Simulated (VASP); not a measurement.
# YbB2Ru3 in VASP: single point with r2SCAN

Aim: the single point of YbB2Ru3 with r2SCAN.

Everything below comes from runs of VASP 6.6.1. Logs are shortened: lines on timing, memory, paths and dates and some standing lists are left out, and cuts for length are marked.

### 1 The cell of the first run

The typed cell holds 6 atoms: a = 5.541 Å, b = 5.541 Å, c = 3.051 Å, α = 90.00°, β = 90.00°, γ = 60.00°.

### 2 Single point, r2SCAN

File POSCAR:

```
YbB2Ru3
1.0
    2.7702530000      4.7982160000      0.0000000000
   -2.7702530000      4.7982160000      0.0000000000
    0.0000000000      0.0000000000      3.0506300000
Yb B Ru
1 2 3
Direct
    0.0000000000      0.0000000000      0.0000000000
    0.3333000000      0.3334000000      0.0000000000
    0.6666000000      0.6667000000      0.0000000000
    0.5000000000      0.5000000000      0.5000000000
    0.5000000000      0.0000000000      0.5000000000
    0.0000000000      0.5000000000      0.5000000000
```

File INCAR.step1:

```
ALGO     = Normal         # electronic algorithm
EDIFF    = 1E-4           # SCF threshold, eV
ENCUT    = 520            # plane-wave cutoff, eV
GGA      = PE             # functional
ISMEAR   = 1              # smearing method
LASPH    = T              # aspherical terms in the spheres
LCHARG   = F              # write CHGCAR
LREAL    = F              # projectors in reciprocal space
LWAVE    = T              # write WAVECAR
NBANDS   = 45             # bands
NELM     = 80             # most SCF steps
PREC     = Accurate       # precision mode
SIGMA    = 0.2667         # smearing width, eV
```

File INCAR.step2:

```
ALGO     = Normal         # electronic algorithm
EDIFF    = 1E-7           # SCF threshold, eV
ENCUT    = 520            # plane-wave cutoff, eV
ISIF     = 2              # what is computed and relaxed
ISMEAR   = 1              # smearing method
ISTART   = 1            
LASPH    = T              # aspherical terms in the spheres
LCHARG   = F              # write CHGCAR
LMIXTAU  = T            
LREAL    = F              # projectors in reciprocal space
LWAVE    = F              # write WAVECAR
METAGGA  = R2SCAN         # meta-GGA
NBANDS   = 45             # bands
NELM     = 80             # most SCF steps
PREC     = Accurate       # precision mode
SIGMA    = 0.2667         # smearing width, eV
```

File KPOINTS:

```
k-points
0
Gamma
  5 5 8
```

Potentials or basis: VASP PAW PBE potentials, release 64 (Yb, B, Ru_pv).

The run is started by

```bash
$ cat potpaw_PBE.64/Yb/POTCAR potpaw_PBE.64/B/POTCAR potpaw_PBE.64/Ru_pv/POTCAR > POTCAR
$ cp INCAR.step1 INCAR
$ mpirun -np 1 vasp_std > vasp.out
$ cp INCAR.step2 INCAR
$ mpirun -np 1 vasp_std > vasp.out
```

OUTCAR:

```text
EDIFF = 1E-7
   ENCUT = 520
   ISIF = 2
   ISMEAR = 1
   ISTART = 1
   LASPH = T
   LREAL = F
   METAGGA = R2SCAN
   NELM = 80
   PREC = Accurate

 ion  position               nearest neighbor table
   1  0.000  0.000  0.000-   5 3.16   6 3.16   5 3.16   6 3.16   6 3.16   6 3.16   5 3.16   5 3.16
                             4 3.16   4 3.16   4 3.16   4 3.16
   2  0.333  0.333  0.000-   4 2.21   4 2.21   6 2.21   6 2.21   5 2.21   5 2.21
   3  0.667  0.667  0.000-   4 2.21   4 2.21   5 2.21   5 2.21   6 2.21   6 2.21
   4  0.500  0.500  0.500-   2 2.21   3 2.21   2 2.21   3 2.21   5 2.77   6 2.77   5 2.77   6 2.77
                             1 3.16   1 3.16   1 3.16   1 3.16
   5  0.500  0.000  0.500-   3 2.21   3 2.21   2 2.21   2 2.21   4 2.77   4 2.77   6 2.77   6 2.77
                             1 3.16   1 3.16   1 3.16   1 3.16
   6  0.000  0.500  0.500-   2 2.21   2 2.21   3 2.21   3 2.21   4 2.77   4 2.77   5 2.77   5 2.77
                             1 3.16   1 3.16   1 3.16   1 3.16

  LATTYP: Found a hexagonal cell.
 ALAT       =     5.5405034488
 C/A-ratio  =     0.5506051983

  Lattice vectors:

 A1 = (   2.7702530000,  -4.7982160000,   0.0000000000)
 A2 = (   2.7702530000,   4.7982160000,   0.0000000000)
 A3 = (   0.0000000000,   0.0000000000,   3.0506300000)

Analysis of symmetry for initial positions (statically):
=====================================================================
 Subroutine PRICEL returns:
 Original cell was already a primitive cell.

 Routine SETGRP: Setting up the symmetry group for a
 hexagonal supercell.

 Subroutine GETGRP returns: Found  4 space group operations
 (whereof  4 operations were pure point group operations)
 out of a pool of 24 trial point group operations.

The static configuration has the point symmetry C_2v.

Analysis of symmetry for dynamics (positions and initial velocities):
=====================================================================
 Subroutine PRICEL returns:
 Original cell was already a primitive cell.

 Routine SETGRP: Setting up the symmetry group for a
 hexagonal supercell.

 Subroutine GETGRP returns: Found  4 space group operations
 (whereof  4 operations were pure point group operations)
 out of a pool of 24 trial point group operations.

The dynamic configuration has the point symmetry C_2v.

 Subroutine INISYM returns: Found  4 space group operations
 (whereof  4 operations are pure point group operations),
 and found     1 'primitive' translations

----------------------------------------------------------------------------------------

                                     Primitive cell

  volume of cell :      81.0996

  direct lattice vectors                    reciprocal lattice vectors
     2.770253000  4.798216000  0.000000000     0.180488930  0.104205396  0.000000000
    -2.770253000  4.798216000  0.000000000    -0.180488930  0.104205396  0.000000000
     0.000000000  0.000000000  3.050630000     0.000000000  0.000000000  0.327801143

  length of vectors
     5.540503449  5.540503449  3.050630000     0.208410697  0.208410697  0.327801143

  position of ions in fractional coordinates (direct lattice)
     0.000000000  0.000000000  0.000000000
     0.333300000  0.333400000  0.000000000
     0.666600000  0.666700000  0.000000000
     0.500000000  0.500000000  0.500000000
     0.500000000  1.000000000  0.500000000
     1.000000000  0.500000000  0.500000000

  ion indices of the primitive-cell ions
   primitive index   ion index
                 1           1
                 2           2
                 3           3
                 4           4
                 5           5
                 6           6

----------------------------------------------------------------------------------------

 KPOINTS: k-points

Automatic generation of k-mesh.
 Grid dimensions read from file:
 generate k-points for:    5    5    8

 Generating k-lattice:

  Cartesian coordinates                     Fractional coordinates (reciprocal lattice)
     0.036097786  0.020841079  0.000000000     0.200000000  0.000000000  0.000000000
    -0.036097786  0.020841079  0.000000000     0.000000000  0.200000000  0.000000000
     0.000000000  0.000000000  0.040975143     0.000000000  0.000000000  0.125000000

  Length of vectors
     0.041682139  0.041682139  0.040975143

  Shift w.r.t. Gamma in fractional coordinates (k-lattice)
     0.000000000  0.000000000  0.000000000

 Subroutine IBZKPT returns following result:
 ===========================================

 Found     45 irreducible k-points:

 Following reciprocal coordinates:
            Coordinates               Weight
  0.000000  0.000000  0.000000      1.000000
  0.200000 -0.000000  0.000000      4.000000
  0.200000  0.200000  0.000000      2.000000
  0.400000 -0.000000  0.000000      4.000000
  0.400000  0.400000  0.000000      2.000000
  0.400000  0.200000  0.000000      4.000000
[... 16 lines left out ...]
  0.400000  0.400000  0.250000      4.000000
  0.400000  0.200000  0.250000      8.000000
 [... further k-points ...]
   k-points           NKPTS =     45   k-points in BZ     NKDIM =     45   number of bands    NBANDS=     45
   number of dos      NEDOS =    301   number of ions     NIONS =      6
   total plane-waves  NPLWV =  42336
   dimension x,y,z NGX =    42 NGY =   42 NGZ =   24
   dimension x,y,z NGXF=    84 NGYF=   84 NGZF=   48
   ions per type =               1   2   3
   NGX,Y,Z   is equivalent  to a cutoff of  12.60, 12.60, 13.08 a.u.
   NGXF,Y,Z  is equivalent  to a cutoff of  25.20, 25.20, 26.16 a.u.
 SYSTEM =  unknown system
   PREC   = accura    normal or accurate (medium, high low for compatibility)
   ISTART =      1    job   : 0-new  1-cont  2-samecut
   ICHARG =      0    charge: 1-file 2-atom 10-const
   ISPIN  =      1    spin polarized calculation?
   LNONCOLLINEAR =      F non collinear calculations
   LSORBIT =      F    spin-orbit coupling
   LASPH  =      T    aspherical Exc in radial PAW
   ENCUT  =  520.0 eV  38.22 Ry    6.18 a.u.  10.30 10.30  5.67*2*pi/ulx,y,z
   NELM   =     80;   NELMIN=  2; NELMDL=  0     # of ELM steps
   EDIFF  = 0.1E-06   stopping-criterion for ELM
   LREAL  =      F    real-space projection
   EDIFFG = 0.1E-05   stopping-criterion for IOM
   NSW    =      0    number of steps for IOM
   IBRION =     -1    ionic relax: 0-MD 1-quasi-New 2-CG
   NFREE  =      0    steps in history (QN), initial steepest desc. (CG)
   ISIF   =      2    stress and relaxation
   ISYM   =      2    0-nonsym 1-usesym 2-fastsym
   POTIM  = 0.5000    time-step for ionic-motion
   TEBEG  =    0.0;   TEEND  =   0.0 temperature during run
   PSTRESS=    0.0 pullay stress
   NELECT =      72.0000    total number of electrons
   NUPDOWN=      -1.0000    fix difference up-down
   EMIN   =  10.00;   EMAX   =-10.00  energy-range for DOS
   EFERMI =   0.00;   METHOD = LEGACY
   ISMEAR =     1;   SIGMA  =   0.27  broadening in eV -4-tet -1-fermi 0-gaus
   EFERMI_NEDOS =   21; number of points for ismear=-14 and -15
   IALGO  =     38    algorithm
   IMIX   =      4    mixing-type and parameters
     AMIX     =   0.40;   BMIX     =  1.00
     AMIX_MAG =   1.60;   BMIX_MAG =  1.00
  volume/ion in A,a.u.               =      13.52        91.21
  Fermi-wavevector in a.u.,A,eV,Ry     =   1.573425  2.973342 33.683489  2.475667
  Thomas-Fermi vector in A             =   2.674711
   LORBIT       =      0    0 simple, 1 ext, 2 COOP (PROOUT), +10 PAW based schemes
   METAGGA = R2SCAN    functional components
   LHFCALC =     F    Hartree Fock is set to
   AEXX    =    0.0000 exact exchange contribution
   IVDW    =     0    specifies the selected vdW correction
   LEPSILON=     F    determine dielectric tensor
   LRPA    =     F    only Hartree local field effects (RPA)
 non-spin polarized calculation
 Methfessel and Paxton  Order N= 1 SIGMA  =   0.27
  energy-cutoff  :      520.00
  volume of cell :       81.10
 maximum number of plane-waves:      2213
 NGX is ok and might be reduce to    42
   NGX = 21   NGY = 21   NGZ = 11

 number of electron      72.0000019 magnetization

 Free energy of the ion-electron system (eV)
  ---------------------------------------------------
  ext. energy  EPLUGINS =         0.00000000
  ---------------------------------------------------
  free energy    TOTEN  =      -128.87362128 eV

  energy without entropy =     -128.94268747  energy(sigma->0) =     -128.89664334

 E-fermi :   7.7672     XC(G=0): -13.7941

 val. band max:        7.7582889999   @ k =   0.4000   0.4000   0.2500
 cond. band min:       7.7785117165   @ k =   0.2000  -0.0000   0.2500
 fundamental gap:      0.0202227166
 Fermi energy:         7.7671500509

 k-point     1 :       0.0000    0.0000    0.0000
  band No.  band energies     occupation
      1     -45.0586      2.00000
      2     -36.4782      2.00000
      3     -36.0089      2.00000
      4     -36.0088      2.00000
      5     -35.8897      2.00000
      6     -35.8120      2.00000
[... 37 lines left out ...]
     44      14.2361      0.00000
     45      14.2373      0.00000

 k-point     2 :       0.2000   -0.0000    0.0000
  band No.  band energies     occupation
      1     -45.0587      2.00000
      2     -36.4337      2.00000
      3     -36.0309      2.00000
      4     -35.9896      2.00000
      5     -35.8832      2.00000
      6     -35.8184      2.00000
[... 37 lines left out ...]
     44      13.6473      0.00000
     45      13.9589      0.00000

 k-point     3 :       0.2000    0.2000    0.0000
  band No.  band energies     occupation
      1     -45.0587      2.00000
      2     -36.4337      2.00000
      3     -36.0310      2.00000
      4     -35.9895      2.00000
      5     -35.8832      2.00000
      6     -35.8186      2.00000
[... 37 lines left out ...]
     44      13.6464      0.00000
     45      13.9596      0.00000

 k-point     4 :       0.4000   -0.0000    0.0000
  band No.  band energies     occupation
      1     -45.0590      2.00000
      2     -36.3353      2.00000
      3     -36.0946      2.00000
      4     -35.9541      2.00000
      5     -35.8681      2.00000
      6     -35.8336      2.00000
[... 901 lines left out ...]
     44      13.2592      0.00000
     45      13.6243      0.00000

 k-point    23 :       0.4000    0.4000    0.2500
  band No.  band energies     occupation
      1     -45.0253      2.00000
      2     -36.3230      2.00000
      3     -36.0839      2.00000
      4     -35.9638      2.00000
      5     -35.9436      2.00000
      6     -35.9264      2.00000
[... 37 lines left out ...]
     44      13.2591      0.00000
     45      13.6240      0.00000

 k-point    24 :       0.4000    0.2000    0.2500
  band No.  band energies     occupation
      1     -45.0253      2.00000
      2     -36.3447      2.00000
      3     -36.0733      2.00000
      4     -35.9679      2.00000
      5     -35.9465      2.00000
      6     -35.9222      2.00000
[... 37 lines left out ...]
     44      13.6999      0.00000
     45      13.7789      0.00000

 [... further k-points ...]
[... 5 lines left out ...]
  --------------------------------------------------------------------------------------
  -------------------------------------------------------------------------------------
  Total       -2.8802387     -2.8776872     -4.2871690      0.0000000      0.0000000      0.0000000
  in kB      -56.9010537    -56.8506463    -84.6959068      0.0000000      0.0000000      0.0000000
  external PRESSURE =     -66.1492023 kB  Pullay stress =       0.0000000 kB

 VOLUME and BASIS-vectors are now :
 -----------------------------------------------------------------------------
  energy-cutoff  :      520.00
  volume of cell :       81.10
      direct lattice vectors                 reciprocal lattice vectors
     2.770253000  4.798216000  0.000000000     0.180488930  0.104205396  0.000000000
    -2.770253000  4.798216000  0.000000000    -0.180488930  0.104205396  0.000000000
     0.000000000  0.000000000  3.050630000     0.000000000  0.000000000  0.327801143

 POSITION                                       TOTAL-FORCE (eV/Angst)
 -----------------------------------------------------------------------------------
      0.00000      0.00000      0.00000         0.000054      0.000000      0.000000
     -0.00028      3.19897      0.00000         0.000975     -0.001430      0.000000
     -0.00028      6.39746      0.00000         0.000975      0.001430      0.000000
      0.00000      4.79822      1.52531         0.000418      0.000000      0.000000
      1.38513      2.39911      1.52531        -0.001211      0.000941      0.000000
     -1.38513      2.39911      1.52531        -0.001211     -0.000941      0.000000
 -----------------------------------------------------------------------------------
    total drift:                                0.000003     -0.000000     -0.000000

  FREE ENERGIE OF THE ION-ELECTRON SYSTEM (eV)
  ---------------------------------------------------
  free  energy   TOTEN  =      -128.8736212819 eV

  energy  without entropy=     -128.9426874707  energy(sigma->0) =     -128.89664334
```

Wall time 28 min (1 thread of Intel Xeon Platinum 8259CL at 2.50GHz (Skylake/Cascade Lake), shared host); peak memory 0.33 GiB.

Results:

| Property | Result |
| --- | --- |
| Free energy | -128.8736 eV |
| Pressure | -6.6 GPa |
| Band gap on the k mesh | zero (bands 36 and 37 overlap by 0.76 eV) |

Caveat: the cell stands under tension; the PAW data sets were made with another functional, which shifts forces and pressure a little; spin-orbit coupling is left out, which moves the levels of the heavy elements. Spin polarisation is off, so any magnetic state and its effect on volume and gap are missing.

The gap in the log of VASP goes by the Fermi energy; the results here count the filled bands.